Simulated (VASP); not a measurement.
# Gap, carriers and strain in KI, part 4 of 6

The runs below take KI at its given cell and follow the band edges through several levels. The start is a computed cell from the Materials Project.

VASP 6.6.1, plane waves and PAW; the level of theory is named at each step.

So far, least gap on mesh and path (eV): step 3 (bands on a dense mesh, LDA) 3.00; step 5 (bands with spin-orbit coupling, LDA, spin-orbit coupling) 2.93.

**7. Dielectric tensor, Born charges and zone-centre modes (continued)**

Level of this step: LDA; plane waves and PAW (K_sv, I) (VASP).

Transverse limit, no LO-TO splitting. Modes at Γ, with each element's share of the kinetic energy:

```tsv
mode	frequency (cm⁻¹)	symmetry	IR	K %	I %
1	0.0	acoustic	2.7e-10	24	76
2	0.0	acoustic	2.7e-10	24	76
3	0.0	acoustic	2.7e-10	24	76
4	56.6	T1u	0.053	76	24
5	56.6	T1u	0.053	76	24
6	56.6	T1u	0.053	76	24
```

Displacements in mode 4 (56.6 cm⁻¹), the largest set to 1:
```
K1   0.00  0.00  1.00
I2   0.00  0.00 -0.31
```

**8. Bands on the mesh of the strain series**

The unstrained gap is taken on the mesh of the strained cells, so that mesh errors cancel.

The input, INCAR:

```
SYSTEM = KI
PREC = Accurate
ENCUT = 400
EDIFF = 1E-06
NELM = 100
ISMEAR = 0
SIGMA = 0.02
LREAL = .FALSE.
ALGO = Normal
GGA = CA
NBANDS = 20
LORBIT = 11
LWAVE = .FALSE.
LCHARG = .FALSE.
KPAR = 4
ISIF = 2
```

The input, POSCAR:

```
KI
1.0
    4.2911970000      0.0000000000      0.0000000000
    0.0000000000      4.2911970000      0.0000000000
    0.0000000000      0.0000000000      4.2911970000
K I
1 1
Direct
    0.0000000000      0.0000000000      0.0000000000
    0.5000000000      0.5000000000      0.5000000000
```

The input, KPOINTS:

```
Automatic mesh
0
Gamma
6 6 6
0 0 0
```

The input, KPOINTS_OPT:

```
Line mode
16
Line-mode
Reciprocal
  0.00000000   0.00000000   0.00000000 GAMMA
  0.00000000   0.50000000   0.00000000 X

  0.00000000   0.50000000   0.00000000 X
  0.50000000   0.50000000   0.00000000 M

  0.50000000   0.50000000   0.00000000 M
  0.00000000   0.00000000   0.00000000 GAMMA

  0.00000000   0.00000000   0.00000000 GAMMA
  0.50000000   0.50000000   0.50000000 R

  0.50000000   0.50000000   0.50000000 R
  0.00000000   0.50000000   0.00000000 X

  0.50000000   0.50000000   0.00000000 M
  0.50000000   0.50000000   0.50000000 R
```

PAW data sets: K_sv and I (LDA family, release 64).

On the command line:

```sh
mpirun -np 4 vasp_std
```

The program printed:

```text
[... set-up lines as in an earlier step ...]
 entering main loop
       N       E                     dE             d eps       ncg     rms          rms(c)
DAV:   1     0.793067952754E+02    0.79307E+02   -0.54197E+03   800   0.564E+02
DAV:   2    -0.185868620315E+01   -0.81165E+02   -0.76124E+02  1036   0.171E+02
DAV:   3    -0.600540030039E+01   -0.41467E+01   -0.41229E+01  1064   0.310E+01
DAV:   4    -0.616918703033E+01   -0.16379E+00   -0.16368E+00  1180   0.586E+00
DAV:   5    -0.617089437180E+01   -0.17073E-02   -0.17073E-02  1060   0.660E-01    0.285E+00
DAV:   6    -0.607705104041E+01    0.93843E-01   -0.36009E-02   900   0.138E+00    0.208E+00
DAV:   7    -0.605124090765E+01    0.25810E-01   -0.44447E-02  1028   0.117E+00    0.763E-01
DAV:   8    -0.605057020018E+01    0.67071E-03   -0.92902E-03   916   0.580E-01    0.195E-01
DAV:   9    -0.605055590823E+01    0.14292E-04   -0.35865E-04  1096   0.117E-01    0.650E-02
DAV:  10    -0.605052281245E+01    0.33096E-04   -0.97684E-05   972   0.558E-02    0.215E-02
DAV:  11    -0.605052448740E+01   -0.16749E-05   -0.96405E-06   932   0.139E-02    0.136E-02
DAV:  12    -0.605052488747E+01   -0.40007E-06   -0.19655E-06   964   0.583E-03
   1 F= -.60505249E+01 E0= -.60505249E+01  d E =-.333912E-18
 Start KPOINTS_OPT (optional k-point list driver)
k-point batch [1-20\96]
       N       E                     dE             ncg
DAV:   1    -0.121439764158E+04   -0.48491E+04      800
DAV:   2    -0.290916961369E+04   -0.16948E+04      996
DAV:   3    -0.299762364900E+04   -0.88454E+02     1076
DAV:   4    -0.300225080447E+04   -0.46272E+01     1192
DAV:   5    -0.300229420440E+04   -0.43400E-01     1040
DAV:   6    -0.300229527095E+04   -0.10665E-02     1160
DAV:   7    -0.300229527975E+04   -0.88037E-05     1060
DAV:   8    -0.300229527992E+04   -0.17091E-06      668
[...]
k-point batch [81-96\96]
       N       E                     dE             ncg
DAV:   1     0.487337484257E+02   -0.88698E+04      640
DAV:   2    -0.115573036744E+04   -0.12045E+04      872
DAV:   3    -0.121627663560E+04   -0.60546E+02      920
DAV:   4    -0.121803695371E+04   -0.17603E+01      916
DAV:   5    -0.121806302793E+04   -0.26074E-01      904
DAV:   6    -0.121806340240E+04   -0.37447E-03      916
DAV:   7    -0.121806340497E+04   -0.25671E-05      888
DAV:   8    -0.121806340501E+04   -0.45199E-07      692
```

Wall time 11 s (4 MPI ranks of Intel Xeon Platinum 8488C (Sapphire Rapids), shared host); peak memory 0.6 GiB; 40 s of CPU time.

OUTCAR, selected parts (step 8):

```text
   k-points           NKPTS =     20   k-points in BZ     NKDIM =     20   number of bands    NBANDS=     20

   NELECT =      16.0000    total number of electrons

 E-fermi :   0.7935

 k-point     1 :       0.0000    0.0000    0.0000
  band No.  band energies     occupation
    ...
      4     -12.0048      2.00000
      5     -10.5497      2.00000
      6       0.3069      2.00000
      7       0.3069      2.00000
      8       0.3069      2.00000
      9       3.6740      0.00000
     10       5.2232      0.00000
     11       5.2232      0.00000
     12       8.9221      0.00000
     13       8.9221      0.00000
    ...

  Total       -0.8351770     -0.8351770     -0.8351770     -0.0000000     -0.0000000      0.0000000
  in kB      -16.9337737    -16.9337737    -16.9337737     -0.0000000     -0.0000000      0.0000000
  external PRESSURE =     -16.9337737 kB  Pullay stress =       0.0000000 kB

  FREE ENERGIE OF THE ION-ELECTRON SYSTEM (eV)
  ---------------------------------------------------
  free  energy   TOTEN  =        -6.0505248875 eV

  energy  without entropy=       -6.0505248875  energy(sigma->0) =       -6.05052489

[... 9 parts as in an earlier step ...]

[... 8 further parts left out ...]
```

Numbers from this step:

```yaml
scf_cycles: 12
bands: 20
irreducible_k_points: 20
free_energy_toten: -6.051 eV
fermi_energy: 0.7935 eV
pressure: -1.693 GPa
least_gap_on_mesh_and_path: 2.997 eV
least_direct_gap_on_mesh_and_path: 3.367 eV
```

Electronic bands along the path, in eV, zero at the valence-band top; v1 is the highest filled band, c1 the lowest empty one:

```tsv
point	v3	v2	v1	c1	c2	c3	c4
Γ	-0.37	-0.37	-0.37	3.00	4.55	4.55	8.24
0.53 of the way	-1.65	-0.33	-0.33	4.17	5.04	6.01	8.10
X	-2.36	-0.30	-0.30	5.22	5.92	6.77	6.93
0.47 of the way	-2.11	-1.05	-0.17	4.84	5.53	6.93	7.23
M	-1.75	-1.75	0.00	3.65	5.48	6.63	6.63
0.47 of the way	-1.56	-1.26	-0.23	4.83	5.24	6.68	7.21
Γ	-0.37	-0.37	-0.37	3.00	4.55	4.55	8.24
0.53 of the way	-1.35	-1.21	-1.21	5.49	5.90	5.90	6.77
R	-1.70	-1.70	-1.70	5.41	5.41	5.41	8.67
0.53 of the way	-1.95	-1.02	-0.93	5.03	5.54	6.47	6.93
X	-2.36	-0.30	-0.30	5.22	5.92	6.77	6.93
jump to M	-1.75	-1.75	0.00	3.65	5.48	6.63	6.63
0.53 of the way	-1.72	-1.72	-1.06	4.43	5.85	5.85	7.37
R	-1.70	-1.70	-1.70	5.41	5.41	5.41	8.67
```

Of the projections kept (K, I), the largest for each band there; the rest of the weight can lie on other orbitals:

```tsv
point	v3	v2	v1	c1	c2	c3	c4
Γ	I 0.98	I 0.98	I 0.98	I 0.60	K 0.76	K 0.76	K 0.91
X	I 0.96	I 0.99	I 0.99	I 0.58	K 1.00	I 0.61	I 1.00
M	I 0.95	I 0.95	I 1.00	K 0.73	K 0.64	K 0.82	K 0.82
Γ	I 0.98	I 0.98	I 0.98	I 0.60	K 0.76	K 0.76	K 0.91
R	I 0.98	I 0.98	I 0.98	K 0.58	K 0.58	K 0.58	K 0.76
X	I 0.96	I 0.99	I 0.99	I 0.58	K 1.00	I 0.61	I 1.00
```

The value for the least gap on mesh and path stays at 3.00 eV, as in step 3 (changed since: k-mesh 6×6×6 and points per path segment 16).

**9. Strained cell, atoms relaxed, strain hydrostatic -0.5 %**

Strain can move atoms inside the cell where symmetry leaves them free, so a relaxation comes before the gap is read.

Changes to INCAR since step 8:

```diff
@@ -10,3 +10,3 @@
 GGA = CA
-NBANDS = 20
+NBANDS = 14
 LORBIT = 11
@@ -15,2 +15,5 @@
 KPAR = 4
+IBRION = 2
+NSW = 30
 ISIF = 2
+EDIFFG = -0.003
```

The input, POSCAR:

```
KI
1.0
    4.2697410150      0.0000000000      0.0000000000
    0.0000000000      4.2697410150      0.0000000000
    0.0000000000      0.0000000000      4.2697410150
K I
1 1
Direct
    0.0000000000      0.0000000000      0.0000000000
    0.5000000000      0.5000000000      0.5000000000
```

KPOINTS is that of step 8.

On the command line:

```sh
mpirun -np 4 vasp_std
```

The program printed:

```text
[... set-up lines as in an earlier step ...]
 entering main loop
       N       E                     dE             d eps       ncg     rms          rms(c)
DAV:   1     0.786569571033E+02    0.78657E+02   -0.57260E+03   560   0.808E+02
DAV:   2    -0.147663473947E+01   -0.80134E+02   -0.75577E+02   732   0.219E+02
DAV:   3    -0.598669228720E+01   -0.45101E+01   -0.44902E+01   784   0.435E+01
DAV:   4    -0.617768443241E+01   -0.19099E+00   -0.19093E+00   882   0.913E+00
DAV:   5    -0.617969852878E+01   -0.20141E-02   -0.20141E-02   778   0.979E-01    0.293E+00
DAV:   6    -0.608789703107E+01    0.91801E-01   -0.61892E-02   686   0.200E+00    0.211E+00
DAV:   7    -0.606268112541E+01    0.25216E-01   -0.71836E-02   706   0.172E+00    0.802E-01
DAV:   8    -0.606231601174E+01    0.36511E-03   -0.13912E-02   672   0.927E-01    0.222E-01
DAV:   9    -0.606220689210E+01    0.10912E-03   -0.59356E-04   784   0.175E-01    0.835E-02
DAV:  10    -0.606221535204E+01   -0.84599E-05   -0.10304E-04   788   0.689E-02    0.416E-02
DAV:  11    -0.606221105722E+01    0.42948E-05   -0.11551E-05   740   0.191E-02    0.972E-03
DAV:  12    -0.606221115965E+01   -0.10243E-06   -0.74036E-07   512   0.514E-03
   1 F= -.60622112E+01 E0= -.60622112E+01  d E =-.606221E+01
 curvature:   0.00 expect dE= 0.000E+00 dE for cont linesearch  0.000E+00
 trial: gam= 0.00000 g(F)=  0.000E+00 g(S)=  0.000E+00 ort = 0.000E+00 (trialstep = 0.100E+01)
 search vector abs. value=  0.100E-09
 reached required accuracy - stopping structural energy minimisation
```

Run time: 2.8 s. Hardware: 4 MPI ranks; peak memory 0.54 GiB; 9.2 s of CPU time.

From OUTCAR (step 9):

```text
   ENCUT  =  400.0 eV  29.40 Ry    5.42 a.u.   6.96  6.96  6.96*2*pi/ulx,y,z

   NELECT =      16.0000    total number of electrons

 E-fermi :   0.9128

 k-point     1 :       0.0000    0.0000    0.0000
  band No.  band energies     occupation
    ...
      4     -11.8928      2.00000
      5     -10.4894      2.00000
      6       0.3987      2.00000
      7       0.3987      2.00000
      8       0.3987      2.00000
      9       3.8113      0.00000
     10       5.2925      0.00000
     11       5.2925      0.00000
     12       9.0394      0.00000
     13       9.0394      0.00000
    ...

  Total       -0.7414037     -0.7414037     -0.7414037      0.0000000     -0.0000000      0.0000000
  in kB      -15.2602172    -15.2602172    -15.2602172      0.0000000     -0.0000000      0.0000000
  external PRESSURE =     -15.2602172 kB  Pullay stress =       0.0000000 kB

 POSITION                                       TOTAL-FORCE (eV/Angst)
 -----------------------------------------------------------------------------------
      0.00000      0.00000      0.00000         0.000000      0.000000      0.000000
      2.13487      2.13487      2.13487         0.000000      0.000000      0.000000
 -----------------------------------------------------------------------------------
    total drift:                               -0.000000      0.000000      0.000000

  FREE ENERGIE OF THE ION-ELECTRON SYSTEM (eV)
  ---------------------------------------------------
  free  energy   TOTEN  =        -6.0622111596 eV

  energy  without entropy=       -6.0622111596  energy(sigma->0) =       -6.06221116

[... 6 parts as in an earlier step ...]

[... 11 further parts left out ...]
```

CONTCAR:

```
KI
   1.00000000000000
     4.2697410150000001    0.0000000000000000    0.0000000000000000
     0.0000000000000000    4.2697410150000001    0.0000000000000000
     0.0000000000000000    0.0000000000000000    4.2697410150000001
  K               I
     1     1
Direct
     0.0000000000000000    0.0000000000000000    0.0000000000000000
     0.5000000000000000    0.5000000000000000    0.5000000000000000
```

The forces vanish from the start, and no atom moves.

This step gave:

| Quantity | Value |
| --- | --- |
| bands | 14 |
| free energy (TOTEN) | -6.062 eV |
| Fermi energy | 0.9128 eV |
| pressure | -1.526 GPa |
| gap on the k-mesh | 3.034 eV |
| least direct gap on the k-mesh | 3.413 eV |

**10. Bands of the strained cell, strain hydrostatic -0.5 %**

The gap is read at the strained, relaxed geometry.

Changes to INCAR since step 9:

```diff
@@ -10,3 +10,3 @@
 GGA = CA
-NBANDS = 14
+NBANDS = 20
 LORBIT = 11
@@ -15,5 +15,2 @@
 KPAR = 4
-IBRION = 2
-NSW = 30
 ISIF = 2
-EDIFFG = -0.003
```

POSCAR is that of step 9.

KPOINTS is that of step 9.

KPOINTS_OPT is that of step 8.

On the command line:

```sh
mpirun -np 4 vasp_std
```

The program printed:

```text
[... set-up lines as in an earlier step ...]
 entering main loop
       N       E                     dE             d eps       ncg     rms          rms(c)
DAV:   1     0.782526888220E+02    0.78253E+02   -0.54542E+03   800   0.567E+02
DAV:   2    -0.190543195710E+01   -0.80158E+02   -0.75813E+02   972   0.171E+02
DAV:   3    -0.597463976760E+01   -0.40692E+01   -0.40436E+01  1100   0.309E+01
DAV:   4    -0.617788580562E+01   -0.20325E+00   -0.20312E+00  1136   0.642E+00
DAV:   5    -0.617973528117E+01   -0.18495E-02   -0.18494E-02  1092   0.684E-01    0.293E+00
DAV:   6    -0.608802826833E+01    0.91707E-01   -0.34981E-02   916   0.139E+00    0.214E+00
DAV:   7    -0.606288627558E+01    0.25142E-01   -0.43892E-02  1012   0.119E+00    0.765E-01
DAV:   8    -0.606224753320E+01    0.63874E-03   -0.93437E-03   936   0.587E-01    0.196E-01
DAV:   9    -0.606223418099E+01    0.13352E-04   -0.34150E-04  1132   0.113E-01    0.645E-02
DAV:  10    -0.606220936351E+01    0.24817E-04   -0.80680E-05   972   0.514E-02    0.208E-02
DAV:  11    -0.606221106871E+01   -0.17052E-05   -0.86006E-06   920   0.137E-02    0.138E-02
DAV:  12    -0.606221150428E+01   -0.43557E-06   -0.17940E-06   952   0.546E-03
   1 F= -.60622115E+01 E0= -.60622115E+01  d E =-.536219E-42
 Start KPOINTS_OPT (optional k-point list driver)
k-point batch [1-20\96]
       N       E                     dE             ncg
DAV:   1    -0.122827902476E+04   -0.53141E+04      800
DAV:   2    -0.288108787286E+04   -0.16528E+04     1000
DAV:   3    -0.296849591740E+04   -0.87408E+02     1060
DAV:   4    -0.297201288098E+04   -0.35170E+01     1168
DAV:   5    -0.297205370583E+04   -0.40825E-01     1036
DAV:   6    -0.297205452287E+04   -0.81704E-03     1140
DAV:   7    -0.297205453024E+04   -0.73695E-05     1060
DAV:   8    -0.297205453038E+04   -0.13482E-06      684
[...]
k-point batch [81-96\96]
       N       E                     dE             ncg
DAV:   1     0.894477475783E+02   -0.89076E+04      640
DAV:   2    -0.111589176086E+04   -0.12053E+04      892
DAV:   3    -0.117607442211E+04   -0.60183E+02      876
DAV:   4    -0.117826071331E+04   -0.21863E+01      960
DAV:   5    -0.117827669850E+04   -0.15985E-01      852
DAV:   6    -0.117827716141E+04   -0.46291E-03      980
DAV:   7    -0.117827716372E+04   -0.23188E-05      828
DAV:   8    -0.117827716377E+04   -0.42432E-07      652
```

Run time: 8.8 s. Hardware: 4 MPI ranks; peak memory 0.64 GiB; 33 s of CPU time.

Parts of OUTCAR (step 10):

```text
   NELECT =      16.0000    total number of electrons

 E-fermi :   0.9660

 k-point     1 :       0.0000    0.0000    0.0000
  band No.  band energies     occupation
    ...
      4     -11.8932      2.00000
      5     -10.4890      2.00000
      6       0.3989      2.00000
      7       0.3989      2.00000
      8       0.3989      2.00000
      9       3.8115      0.00000
     10       5.2925      0.00000
     11       5.2925      0.00000
     12       9.0392      0.00000
     13       9.0392      0.00000
    ...

  Total       -0.7457596     -0.7457596     -0.7457596     -0.0000000     -0.0000000     -0.0000000
  in kB      -15.3498744    -15.3498744    -15.3498744     -0.0000000     -0.0000000     -0.0000000
  external PRESSURE =     -15.3498744 kB  Pullay stress =       0.0000000 kB

  FREE ENERGIE OF THE ION-ELECTRON SYSTEM (eV)
  ---------------------------------------------------
  free  energy   TOTEN  =        -6.0622115043 eV

  energy  without entropy=       -6.0622115043  energy(sigma->0) =       -6.06221150

[... 9 parts as in an earlier step ...]

[... 9 further parts left out ...]
```

This step gave:

```
bands                             : 20
Fermi energy                      : 0.966 eV
pressure                          : -1.535 GPa
least gap on mesh and path        : 3.034 eV
least direct gap on mesh and path : 3.413 eV
```

The electronic bands at the labelled points (eV, zero at the valence-band top; v1 is the highest filled band, c1 the lowest empty one):

```tsv
point	v3	v2	v1	c1	c2	c3	c4
Γ	-0.38	-0.38	-0.38	3.03	4.51	4.51	8.26
0.53 of the way	-1.69	-0.34	-0.34	4.21	5.02	6.03	8.12
X	-2.42	-0.31	-0.31	5.26	5.90	6.85	6.92
0.53 of the way	-2.09	-1.22	-0.15	4.59	5.56	7.09	7.16
M	-1.79	-1.79	0.00	3.64	5.49	6.62	6.62
0.47 of the way	-1.59	-1.29	-0.24	4.87	5.23	6.69	7.21
Γ	-0.38	-0.38	-0.38	3.03	4.51	4.51	8.26
0.47 of the way	-1.33	-1.11	-1.11	5.48	5.94	5.94	6.91
R	-1.74	-1.74	-1.74	5.42	5.42	5.42	8.72
0.53 of the way	-1.99	-1.05	-0.95	5.04	5.54	6.47	6.98
X	-2.42	-0.31	-0.31	5.26	5.90	6.85	6.92
jump to M	-1.79	-1.79	0.00	3.64	5.49	6.62	6.62
0.47 of the way	-1.77	-1.77	-0.92	4.26	5.97	5.97	7.08
R	-1.74	-1.74	-1.74	5.42	5.42	5.42	8.72
```

Of the projections kept (K, I), the largest for each band there; the rest of the weight can lie on other orbitals:

```tsv
point	v3	v2	v1	c1	c2	c3	c4
Γ	I 0.98	I 0.98	I 0.98	I 0.60	K 0.75	K 0.75	K 0.91
X	I 0.96	I 0.99	I 0.99	I 0.58	K 1.00	I 0.60	I 1.00
M	I 0.95	I 0.95	I 1.00	K 0.73	K 0.63	K 0.82	K 0.82
Γ	I 0.98	I 0.98	I 0.98	I 0.60	K 0.75	K 0.75	K 0.91
R	I 0.98	I 0.98	I 0.98	K 0.58	K 0.58	K 0.58	K 0.76
X	I 0.96	I 0.99	I 0.99	I 0.58	K 1.00	I 0.60	I 1.00
```

For the least gap on mesh and path, step 8 gave 3.00 eV; this run, with strain hydrostatic -0.5 %, gives 3.03 eV.

**11. Strained cell, atoms relaxed, strain hydrostatic 0.5 %**

Changes to INCAR since step 10:

```diff
@@ -10,3 +10,3 @@
 GGA = CA
-NBANDS = 20
+NBANDS = 14
 LORBIT = 11
@@ -15,2 +15,5 @@
 KPAR = 4
+IBRION = 2
+NSW = 30
 ISIF = 2
+EDIFFG = -0.003
```

The input, POSCAR:

```
KI
1.0
    4.3126529850      0.0000000000      0.0000000000
    0.0000000000      4.3126529850      0.0000000000
    0.0000000000      0.0000000000      4.3126529850
K I
1 1
Direct
    0.0000000000      0.0000000000      0.0000000000
    0.5000000000      0.5000000000      0.5000000000
```

KPOINTS is that of step 10.

On the command line:

```sh
mpirun -np 4 vasp_std
```

The program printed:

```text
[... set-up lines as in an earlier step ...]
 entering main loop
       N       E                     dE             d eps       ncg     rms          rms(c)
DAV:   1     0.760349591971E+02    0.76035E+02   -0.55299E+03   560   0.792E+02
DAV:   2    -0.165913222100E+01   -0.77694E+02   -0.73036E+02   704   0.216E+02
DAV:   3    -0.596311189700E+01   -0.43040E+01   -0.42874E+01   774   0.424E+01
DAV:   4    -0.615922660841E+01   -0.19611E+00   -0.19607E+00   892   0.896E+00
[...]
DAV:  10    -0.603761230380E+01    0.50432E-05   -0.13241E-04   760   0.777E-02    0.338E-02
DAV:  11    -0.603760804476E+01    0.42590E-05   -0.14986E-05   716   0.205E-02    0.123E-02
DAV:  12    -0.603760817380E+01   -0.12904E-06   -0.83045E-07   540   0.552E-03
   1 F= -.60376082E+01 E0= -.60376082E+01  d E =-.603761E+01
[...]
reached required accuracy - stopping structural energy minimisation
```

It took 2.8 s on 4 MPI ranks; peak memory 0.53 GiB; 8.5 s of CPU time.

Parts of OUTCAR (step 11):

```text
  Total       -0.9142188     -0.9142188     -0.9142188     -0.0000000     -0.0000000     -0.0000000
  in kB      -18.2611109    -18.2611109    -18.2611109     -0.0000000     -0.0000000     -0.0000000
  external PRESSURE =     -18.2611109 kB  Pullay stress =       0.0000000 kB

 POSITION                                       TOTAL-FORCE (eV/Angst)
 -----------------------------------------------------------------------------------
      0.00000      0.00000      0.00000         0.000000      0.000000      0.000000
      2.15633      2.15633      2.15633         0.000000      0.000000      0.000000
 -----------------------------------------------------------------------------------
    total drift:                               -0.000000      0.000000      0.000000

  FREE ENERGIE OF THE ION-ELECTRON SYSTEM (eV)
  ---------------------------------------------------
  free  energy   TOTEN  =        -6.0376081738 eV

  energy  without entropy=       -6.0376081738  energy(sigma->0) =       -6.03760817

[... 2 parts as in an earlier step ...]

[... 2 further parts left out ...]
[key lines of the parts left out:]
E-fermi :   0.7389
```

The forces vanish from the start, and no atom moves.

(Part 4 of 6 ends here.)

[Lines on the potential files, build, host, timing and source positions are cut from VASP's logs without a mark.]

[Logs are printed without paths, hosts, clocks, repeated set-up lines and the standing remarks that a program may print on its own settings, such as how far it seeks lower states.]

[Hosts, paths, dates, database ids (printed as entryN), source tags and the programs' standing remarks are cut or masked in the printed files.]

[In band tables of VASP the shares of atoms and orbitals are scaled to a sum of 1 inside the atoms' spheres.]
